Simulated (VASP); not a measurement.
# Li3Ga2 (R-3m) in VASP: a series of runs

Li3Ga2 is run at these levels: r2SCAN; tasks: single point.

Everything below comes from runs of VASP 6.6.1. Logs are shortened: lines on timing, memory, paths and dates and some standing lists are left out, and cuts for length are marked.

## Step 1: The cell of the first run

The structure is trigonal, space group R-3m (No. 166). The conventional cell has a = 4.163 Å, b = 4.163 Å, c = 13.091 Å, α = 90.00°, β = 90.00°, γ = 120.00°. Li (site symmetry 3m) has 7 Li at 2.52 to 3.03 Å and 7 Ga at 2.54 to 2.95 Å within 3.3 Å. Within 3.4 Å of Li (site symmetry -3m) lie 6 Li at 2.57 Å and 8 Ga at 2.62 to 2.97 Å. Within 3.4 Å of Ga (site symmetry 3m) lie 11 Li at 2.54 to 2.97 Å and 3 Ga at 2.56 Å.

## Step 2: Single point, r2SCAN (13.10 Å³/atom)

POSCAR reads:

```
Li3Ga2
1.0
    2.0817130605      1.2018775959      4.3637455408
   -2.0817130605      1.2018775959      4.3637455408
    0.0000000000     -2.4037551917      4.3637455408
Li Ga
3 2
Direct
    0.4036159474      0.4036159474      0.4036159474
    0.5963840526      0.5963840526      0.5963840526
    0.0000000000      0.0000000000      0.0000000000
    0.7995066449      0.7995066449      0.7995066449
    0.2004933551      0.2004933551      0.2004933551
```

INCAR.step1 reads:

```
ALGO = Normal ; EDIFF = 1E-4
ENCUT = 520 ; GGA = PE
ISMEAR = 0 ; LASPH = T
LCHARG = F ; LREAL = F
LWAVE = T ; NBANDS = 26
NELM = 60 ; PREC = Accurate
SIGMA = 0.1
```

INCAR.step2 reads:

```
ALGO = Normal ; EDIFF = 1E-6
ENCUT = 520 ; ISIF = 2
ISMEAR = 0 ; ISTART = 1
LASPH = T ; LCHARG = F
LMIXTAU = T ; LREAL = F
LWAVE = F ; METAGGA = R2SCAN
NBANDS = 26 ; NELM = 60
PREC = Accurate ; SIGMA = 0.1
```

KPOINTS reads:

```
k-points
0
Gamma
  12 12 12
```

Potentials or basis: VASP PAW PBE potentials, release 64 (Li_sv, Ga_d).

The run is started by

```console
$ cat potpaw_PBE.64/Li_sv/POTCAR potpaw_PBE.64/Ga_d/POTCAR > POTCAR
$ cp INCAR.step1 INCAR
$ mpirun -np 1 vasp_std > vasp.out
$ cp INCAR.step2 INCAR
$ mpirun -np 1 vasp_std > vasp.out
```

OUTCAR:

```text
EDIFF = 1E-6
   ENCUT = 520
   ISIF = 2
   ISMEAR = 0
   ISTART = 1
   LASPH = T
   LREAL = F
   METAGGA = R2SCAN
   NELM = 60
   PREC = Accurate

 ion  position               nearest neighbor table
   1  0.404  0.404  0.404-   2 2.52   4 2.54   4 2.54   4 2.54   3 2.57   3 2.57   3 2.57   5 2.66

   2  0.596  0.596  0.596-   1 2.52   5 2.54   5 2.54   5 2.54   3 2.57   3 2.57   3 2.57   4 2.66

   3  0.000  0.000  0.000-   2 2.57   2 2.57   1 2.57   1 2.57   2 2.57   1 2.57   5 2.62   4 2.62

   4  0.800  0.800  0.800-   1 2.54   1 2.54   1 2.54   5 2.56   5 2.56   5 2.56   3 2.62   2 2.66

   5  0.200  0.200  0.200-   2 2.54   2 2.54   2 2.54   4 2.56   4 2.56   4 2.56   3 2.62   1 2.66

  LATTYP: Found a trigonal (rhomboedric) cell.
 ALAT       =     4.9819990131
 COS(alpha) =     0.6508078635

  Lattice vectors:

 A1 = (   2.0817130605,   1.2018775959,   4.3637455408)
 A2 = (  -2.0817130605,   1.2018775959,   4.3637455408)
 A3 = (   0.0000000000,  -2.4037551917,   4.3637455408)

Analysis of symmetry for initial positions (statically):
=====================================================================
 Subroutine PRICEL returns:
 Original cell was already a primitive cell.

 Routine SETGRP: Setting up the symmetry group for a
 trigonal (rhombohedral) supercell.

 Subroutine GETGRP returns: Found 12 space group operations
 (whereof 12 operations were pure point group operations)
 out of a pool of 12 trial point group operations.

The static configuration has the point symmetry D_3d.

Analysis of symmetry for dynamics (positions and initial velocities):
=====================================================================
 Subroutine PRICEL returns:
 Original cell was already a primitive cell.

 Routine SETGRP: Setting up the symmetry group for a
 trigonal (rhombohedral) supercell.

 Subroutine GETGRP returns: Found 12 space group operations
 (whereof 12 operations were pure point group operations)
 out of a pool of 12 trial point group operations.

The dynamic configuration has the point symmetry D_3d.

 Subroutine INISYM returns: Found 12 space group operations
 (whereof 12 operations are pure point group operations),
 and found     1 'primitive' translations

----------------------------------------------------------------------------------------

[... 98 lines left out ...]
   EDIFF  = 0.1E-05   stopping-criterion for ELM
   LREAL  =      F    real-space projection
   EDIFFG = 0.1E-04   stopping-criterion for IOM
   NSW    =      0    number of steps for IOM
   IBRION =     -1    ionic relax: 0-MD 1-quasi-New 2-CG
   NFREE  =      0    steps in history (QN), initial steepest desc. (CG)
   ISIF   =      2    stress and relaxation
   ISYM   =      2    0-nonsym 1-usesym 2-fastsym
   POTIM  = 0.5000    time-step for ionic-motion
   TEBEG  =    0.0;   TEEND  =   0.0 temperature during run
   PSTRESS=    0.0 pullay stress
   NELECT =      35.0000    total number of electrons
   NUPDOWN=      -1.0000    fix difference up-down
   EMIN   =  10.00;   EMAX   =-10.00  energy-range for DOS
   EFERMI =   0.00;   METHOD = LEGACY
   ISMEAR =     0;   SIGMA  =   0.10  broadening in eV -4-tet -1-fermi 0-gaus
   EFERMI_NEDOS =   21; number of points for ismear=-14 and -15
   IALGO  =     38    algorithm
   IMIX   =      4    mixing-type and parameters
     AMIX     =   0.40;   BMIX     =  1.00
     AMIX_MAG =   1.60;   BMIX_MAG =  1.00
  volume/ion in A,a.u.               =      13.10        88.41
  Fermi-wavevector in a.u.,A,eV,Ry     =   1.328414  2.510339 24.009996  1.764685
  Thomas-Fermi vector in A             =   2.457654
   LORBIT       =      0    0 simple, 1 ext, 2 COOP (PROOUT), +10 PAW based schemes
   METAGGA = R2SCAN    functional components
   LHFCALC =     F    Hartree Fock is set to
   AEXX    =    0.0000 exact exchange contribution
   IVDW    =     0    specifies the selected vdW correction
   LEPSILON=     F    determine dielectric tensor
   LRPA    =     F    only Hartree local field effects (RPA)
 non-spin polarized calculation
 Gauss-broadening in eV      SIGMA  =   0.10
  energy-cutoff  :      520.00
  volume of cell :       65.51
 maximum number of plane-waves:      1778
 NGX is ok and might be reduce to    40
   NGX = 19   NGY = 19   NGZ = 19

 number of electron      34.9999997 magnetization

 Free energy of the ion-electron system (eV)
  ---------------------------------------------------
  ext. energy  EPLUGINS =         0.00000000
  ---------------------------------------------------
  free energy    TOTEN  =       -31.71783956 eV

  energy without entropy =      -31.71425466  energy(sigma->0) =      -31.71604711

 E-fermi :   4.7023     XC(G=0): -11.0347

 val. band max:        4.7003610327   @ k =   0.1667   0.1667   0.0833
 cond. band min:       4.7042206872   @ k =  -0.2500   0.4167   0.2500
 fundamental gap:      0.0038596545
 Fermi energy:         4.7022913329

 k-point     1 :       0.0000    0.0000    0.0000
  band No.  band energies     occupation
      1     -43.1485      2.00000
      2     -42.9832      2.00000
      3     -42.9584      2.00000
      4     -10.6362      2.00000
      5     -10.6362      2.00000
      6     -10.5592      2.00000
[... 685 lines left out ...]
     25      14.1587      0.00000
     26      16.5547      0.00000

 [... further k-points ...]

------------------------ aborting loop because EDIFF is reached ----------------------------------------

  FORCE on cell =-STRESS in cart. coord.  units (eV):
  Direction    XX          YY          ZZ          XY          YZ          ZX
  --------------------------------------------------------------------------------------
  -------------------------------------------------------------------------------------
  Total        2.7368037      2.7368037      2.7287268     -0.0000000      0.0000000      0.0000000
  in kB       66.9364169     66.9364169     66.7388712     -0.0000000      0.0000000      0.0000000
  external PRESSURE =      66.8705684 kB  Pullay stress =       0.0000000 kB

 VOLUME and BASIS-vectors are now :
 -----------------------------------------------------------------------------
  energy-cutoff  :      520.00
  volume of cell :       65.51
      direct lattice vectors                 reciprocal lattice vectors
     2.081713060  1.201877596  4.363745541     0.240186801  0.138671914  0.076386978
    -2.081713060  1.201877596  4.363745541    -0.240186801  0.138671914  0.076386978
     0.000000000 -2.403755192  4.363745541     0.000000000 -0.277343828  0.076386978

 POSITION                                       TOTAL-FORCE (eV/Angst)
 -----------------------------------------------------------------------------------
      0.00000      0.00000      5.28383         0.000000      0.000000      0.011624
      0.00000      0.00000      7.80740         0.000000     -0.000000     -0.011624
      0.00000      0.00000      0.00000        -0.000000     -0.000000      0.000000
      0.00000      0.00000     10.46653         0.000000     -0.000000     -0.007300
      0.00000      0.00000      2.62471         0.000000      0.000000      0.007300
 -----------------------------------------------------------------------------------
    total drift:                               -0.000000      0.000000     -0.000000

  FREE ENERGIE OF THE ION-ELECTRON SYSTEM (eV)
  ---------------------------------------------------
  free  energy   TOTEN  =       -31.7178395556 eV

  energy  without entropy=      -31.7142546640  energy(sigma->0) =      -31.71604711
```

It took 34 min on 1 thread of Intel Xeon Platinum 8259CL at 2.50GHz (Skylake/Cascade Lake), shared host; peak memory 0.44 GiB.

What came out:

- Free energy: -31.7178 eV
- Largest force: 0.012 eV/Å
- Band gap on the k mesh: zero (an odd number of electrons rules out a gap without spin polarisation)

Forces in eV/Å, atoms in the order of the input:
```
Li   0.000  0.000  0.012
Li   0.000  0.000 -0.012
Li   0.000  0.000  0.000
Ga   0.000  0.000 -0.007
Ga   0.000  0.000  0.007
```

Caveat: the cutoff is under 1.25 times the usual one of these potentials, so pressure, stress and relaxed cells hold a basis-set (Pulay) error; the PAW data sets were made with another functional, which shifts forces and pressure a little.

## Step 3: Single point, r2SCAN (13.55 Å³/atom)

This run uses another cell than the first one, of 13.55 Å³/atom.

POSCAR reads:

```
Li3Ga2
1.0
    2.1030163317      1.2141770452      4.4215504163
   -2.1030163317      1.2141770452      4.4215504163
    0.0000000000     -2.4283540904      4.4215504164
Li Ga
3 2
Direct
    0.4036454170      0.4036454170      0.4036454170
    0.5963545830      0.5963545830      0.5963545830
    0.0000000000      0.0000000000      0.0000000000
    0.8000065211      0.8000065211      0.8000065211
    0.1999934789      0.1999934789      0.1999934789
```

INCAR.step1 reads:

```
PREC     = Accurate       # precision mode
ENCUT    = 520            # plane-wave cutoff, eV
ISMEAR   = 0              # smearing method
SIGMA    = 0.1            # smearing width, eV
LREAL    = False          # projectors in reciprocal space
LASPH    = True           # aspherical terms in the spheres
NELM     = 80             # most SCF steps
NBANDS   = 26             # bands
GGA      = PE             # functional
ALGO     = Normal         # electronic algorithm
EDIFF    = 1E-4           # SCF threshold, eV
LWAVE    = True           # write WAVECAR
LCHARG   = False          # write CHGCAR
```

INCAR.step2 reads:

```
PREC     = Accurate       # precision mode
ENCUT    = 520            # plane-wave cutoff, eV
EDIFF    = 1E-7           # SCF threshold, eV
ISMEAR   = 0              # smearing method
SIGMA    = 0.1            # smearing width, eV
LREAL    = False          # projectors in reciprocal space
LASPH    = True           # aspherical terms in the spheres
NELM     = 80             # most SCF steps
ALGO     = Normal         # electronic algorithm
ISIF     = 2              # what is computed and relaxed
LWAVE    = False          # write WAVECAR
LCHARG   = True           # write CHGCAR
METAGGA  = R2SCAN         # meta-GGA
LMIXTAU  = True         
LELF     = True           # ELF
LVHAR    = True         
NBANDS   = 26             # bands
ISTART   = 1
```

KPOINTS reads:

```
regular mesh
0
Gamma
  12 12 12
```

Potentials or basis: VASP PAW PBE potentials, release 64 (Li_sv, Ga_d).

The run is started by

```console
$ cat potpaw_PBE.64/Li_sv/POTCAR potpaw_PBE.64/Ga_d/POTCAR > POTCAR
$ cp INCAR.step1 INCAR
$ mpirun -np 1 vasp_std > vasp.out
$ cp INCAR.step2 INCAR
$ mpirun -np 1 vasp_std > vasp.out
```

OUTCAR:

```text
PREC = Accurate
   ENCUT = 520
   EDIFF = 1E-7
   ISMEAR = 0
   LREAL = False
   LASPH = True
   NELM = 80
   ISIF = 2
   METAGGA = R2SCAN
   ISTART = 1

 ion  position               nearest neighbor table
   1  0.404  0.404  0.404-   2 2.56   4 2.57   4 2.57   4 2.57   3 2.60   3 2.60   3 2.60   5 2.70

   2  0.596  0.596  0.596-   1 2.56   5 2.57   5 2.57   5 2.57   3 2.60   3 2.60   3 2.60   4 2.70

   3  0.000  0.000  0.000-   2 2.60   1 2.60   2 2.60   2 2.60   1 2.60   1 2.60   5 2.65   4 2.65

   4  0.800  0.800  0.800-   1 2.57   1 2.57   1 2.57   5 2.58   5 2.58   5 2.58   3 2.65   2 2.70

   5  0.200  0.200  0.200-   2 2.57   2 2.57   2 2.57   4 2.58   4 2.58   4 2.58   3 2.65   1 2.70

  LATTYP: Found a trigonal (rhomboedric) cell.
 ALAT       =     5.0445031145
 COS(alpha) =     0.6524010168

  Lattice vectors:

 A1 = (   2.1030163317,   1.2141770452,   4.4215504163)
 A2 = (  -2.1030163317,   1.2141770452,   4.4215504163)
 A3 = (   0.0000000000,  -2.4283540904,   4.4215504164)

Analysis of symmetry for initial positions (statically):
=====================================================================
 Subroutine PRICEL returns:
 Original cell was already a primitive cell.

 Routine SETGRP: Setting up the symmetry group for a
 trigonal (rhombohedral) supercell.

 Subroutine GETGRP returns: Found 12 space group operations
 (whereof 12 operations were pure point group operations)
 out of a pool of 12 trial point group operations.

The static configuration has the point symmetry D_3d.

Analysis of symmetry for dynamics (positions and initial velocities):
=====================================================================
 Subroutine PRICEL returns:
 Original cell was already a primitive cell.

 Routine SETGRP: Setting up the symmetry group for a
 trigonal (rhombohedral) supercell.

[... 129 lines left out ...]
     AMIX     =   0.40;   BMIX     =  1.00
     AMIX_MAG =   1.60;   BMIX_MAG =  1.00
  volume/ion in A,a.u.               =      13.55        91.43
  Fermi-wavevector in a.u.,A,eV,Ry     =   1.313653  2.482444 23.479361  1.725684
  Thomas-Fermi vector in A             =   2.443961
   LORBIT       =      0    0 simple, 1 ext, 2 COOP (PROOUT), +10 PAW based schemes
   METAGGA = R2SCAN    functional components
   LHFCALC =     F    Hartree Fock is set to
   AEXX    =    0.0000 exact exchange contribution
   IVDW    =     0    specifies the selected vdW correction
   LEPSILON=     F    determine dielectric tensor
   LRPA    =     F    only Hartree local field effects (RPA)
 non-spin polarized calculation
 Gauss-broadening in eV      SIGMA  =   0.10
  energy-cutoff  :      520.00
  volume of cell :       67.74
 maximum number of plane-waves:      1842
 NGX is ok and might be reduce to    40
   NGX = 19   NGY = 19   NGZ = 19

 number of electron      34.9999990 magnetization

 Free energy of the ion-electron system (eV)
  ---------------------------------------------------
  ext. energy  EPLUGINS =         0.00000000
  ---------------------------------------------------
  free energy    TOTEN  =       -31.79882940 eV

  energy without entropy =      -31.79532599  energy(sigma->0) =      -31.79707770

 E-fermi :   4.4761     XC(G=0): -10.8756

 val. band max:        4.4709545089   @ k =   0.3333   0.1667   0.0000
 cond. band min:       4.4773493874   @ k =   0.1667   0.1667   0.0833
 fundamental gap:      0.0063948785
 Fermi energy:         4.4760506306

 k-point     1 :       0.0000    0.0000    0.0000
  band No.  band energies     occupation
      1     -43.4292      2.00000
      2     -43.2377      2.00000
      3     -43.2139      2.00000
      4     -10.8359      2.00000
      5     -10.8359      2.00000
      6     -10.7631      2.00000
[... 685 lines left out ...]
     25      13.7130      0.00000
     26      16.0220      0.00000

 [... further k-points ...]

------------------------ aborting loop because EDIFF is reached ----------------------------------------

  FORCE on cell =-STRESS in cart. coord.  units (eV):
  Direction    XX          YY          ZZ          XY          YZ          ZX
  --------------------------------------------------------------------------------------
  -------------------------------------------------------------------------------------
  Total        1.8879073      1.8879073      1.8514946     -0.0000000     -0.0000000     -0.0000000
  in kB       44.6519829     44.6519829     43.7907652     -0.0000000     -0.0000000     -0.0000000
  external PRESSURE =      44.3649103 kB  Pullay stress =       0.0000000 kB

 VOLUME and BASIS-vectors are now :
 -----------------------------------------------------------------------------
  energy-cutoff  :      520.00
  volume of cell :       67.74
      direct lattice vectors                 reciprocal lattice vectors
     2.103016332  1.214177045  4.421550416     0.237753741  0.137267186  0.075388337
    -2.103016332  1.214177045  4.421550416    -0.237753741  0.137267186  0.075388337
     0.000000000 -2.428354090  4.421550416     0.000000000 -0.274534373  0.075388337

 POSITION                                       TOTAL-FORCE (eV/Angst)
 -----------------------------------------------------------------------------------
      0.00000      0.00000      5.35422         0.000000     -0.000000      0.002853
      0.00000      0.00000      7.91044         0.000000     -0.000000     -0.002853
      0.00000      0.00000      0.00000         0.000000      0.000000     -0.000000
      0.00000      0.00000     10.61181         0.000000      0.000000     -0.009980
      0.00000      0.00000      2.65284         0.000000     -0.000000      0.009980
 -----------------------------------------------------------------------------------
    total drift:                                0.000000     -0.000000      0.000000

  FREE ENERGIE OF THE ION-ELECTRON SYSTEM (eV)
  ---------------------------------------------------
  free  energy   TOTEN  =       -31.7988294002 eV

  energy  without entropy=      -31.7953259913  energy(sigma->0) =      -31.79707770
```

OUTCAR.step1:

```text
PREC = Accurate
   ENCUT = 520
   ISMEAR = 0
   LREAL = False
   LASPH = True
[... 933 lines left out ...]
      0.00000      0.00000      7.91044         0.000000     -0.000000      0.040090
      0.00000      0.00000      0.00000         0.000000     -0.000000      0.000000
      0.00000      0.00000     10.61181         0.000000     -0.000000     -0.168206
      0.00000      0.00000      2.65284         0.000000      0.000000      0.168206
 -----------------------------------------------------------------------------------
    total drift:                                0.000000     -0.000000      0.000000

  FREE ENERGIE OF THE ION-ELECTRON SYSTEM (eV)
  ---------------------------------------------------
  free  energy   TOTEN  =       -13.0394766463 eV

  energy  without entropy=      -13.0358753288  energy(sigma->0) =      -13.03767599
```

OSZICAR.step1:

```text
N       E                     dE             d eps       ncg     rms          rms(c)
DAV:   1     0.214012706228E+03    0.21401E+03   -0.15879E+04  9968   0.205E+03
DAV:   2     0.160805441938E+02   -0.19793E+03   -0.19128E+03 10350   0.439E+02
DAV:   3    -0.103197090714E+02   -0.26400E+02   -0.26093E+02 14882   0.116E+02
DAV:   4    -0.130739988468E+02   -0.27543E+01   -0.27036E+01 15928   0.297E+01
DAV:   5    -0.132376219159E+02   -0.16362E+00   -0.16350E+00 14046   0.601E+00    0.243E+00
DAV:   6    -0.130655587313E+02    0.17206E+00   -0.42612E-01 13368   0.850E+00    0.114E+00
DAV:   7    -0.130436948559E+02    0.21864E-01   -0.45686E-02 14514   0.192E+00    0.407E-01
DAV:   8    -0.130394196078E+02    0.42752E-02   -0.81867E-03 15420   0.879E-01    0.558E-02
DAV:   9    -0.130394838324E+02   -0.64225E-04   -0.10659E-03 14488   0.256E-01    0.406E-02
DAV:  10    -0.130394766463E+02    0.71861E-05   -0.62193E-05  8330   0.617E-02
   1 F= -.13039477E+02 E0= -.13037676E+02  d E =-.360132E-02
```

It took 42 min on 1 thread of Intel Xeon Platinum 8259CL at 2.50GHz (Skylake/Cascade Lake), shared host; peak memory 0.45 GiB.

What came out:

```yaml
Free_energy: -31.7988 eV
Largest_force: 0.010 eV/Å
Band_gap_on_the_k_mesh: zero (an odd number of electrons rules out a gap without spin polarisation)
```

Forces on the atoms (eV/Å):
```
Li   0.000  0.000  0.003
Li   0.000  0.000 -0.003
Li   0.000  0.000  0.000
Ga   0.000  0.000 -0.010
Ga   0.000  0.000  0.010
```

Levels at points of the mesh, in eV from the Fermi level:
| k point | band 15 | band 16 | band 17 | band 18 | band 19 | band 20 |
| --- | --- | --- | --- | --- | --- | --- |
| (0.00, 0.00, 0.00) | -2.25 | -0.81 | 0.66 | 0.66 | 2.04 | 2.83 |
| (0.50, 0.00, 0.00) | -6.46 | -2.24 | -1.24 | 1.28 | 1.67 | 1.71 |
| (0.50, 0.50, 0.00) | -5.87 | -2.81 | -2.29 | -1.82 | 1.77 | 6.45 |
| (0.50, 0.50, 0.50) | -5.27 | 0.52 | 0.52 | 1.78 | 1.78 | 2.39 |

Caveat: the cutoff is under 1.25 times the usual one of these potentials, so pressure, stress and relaxed cells hold a basis-set (Pulay) error; the PAW data sets were made with another functional, which shifts forces and pressure a little.
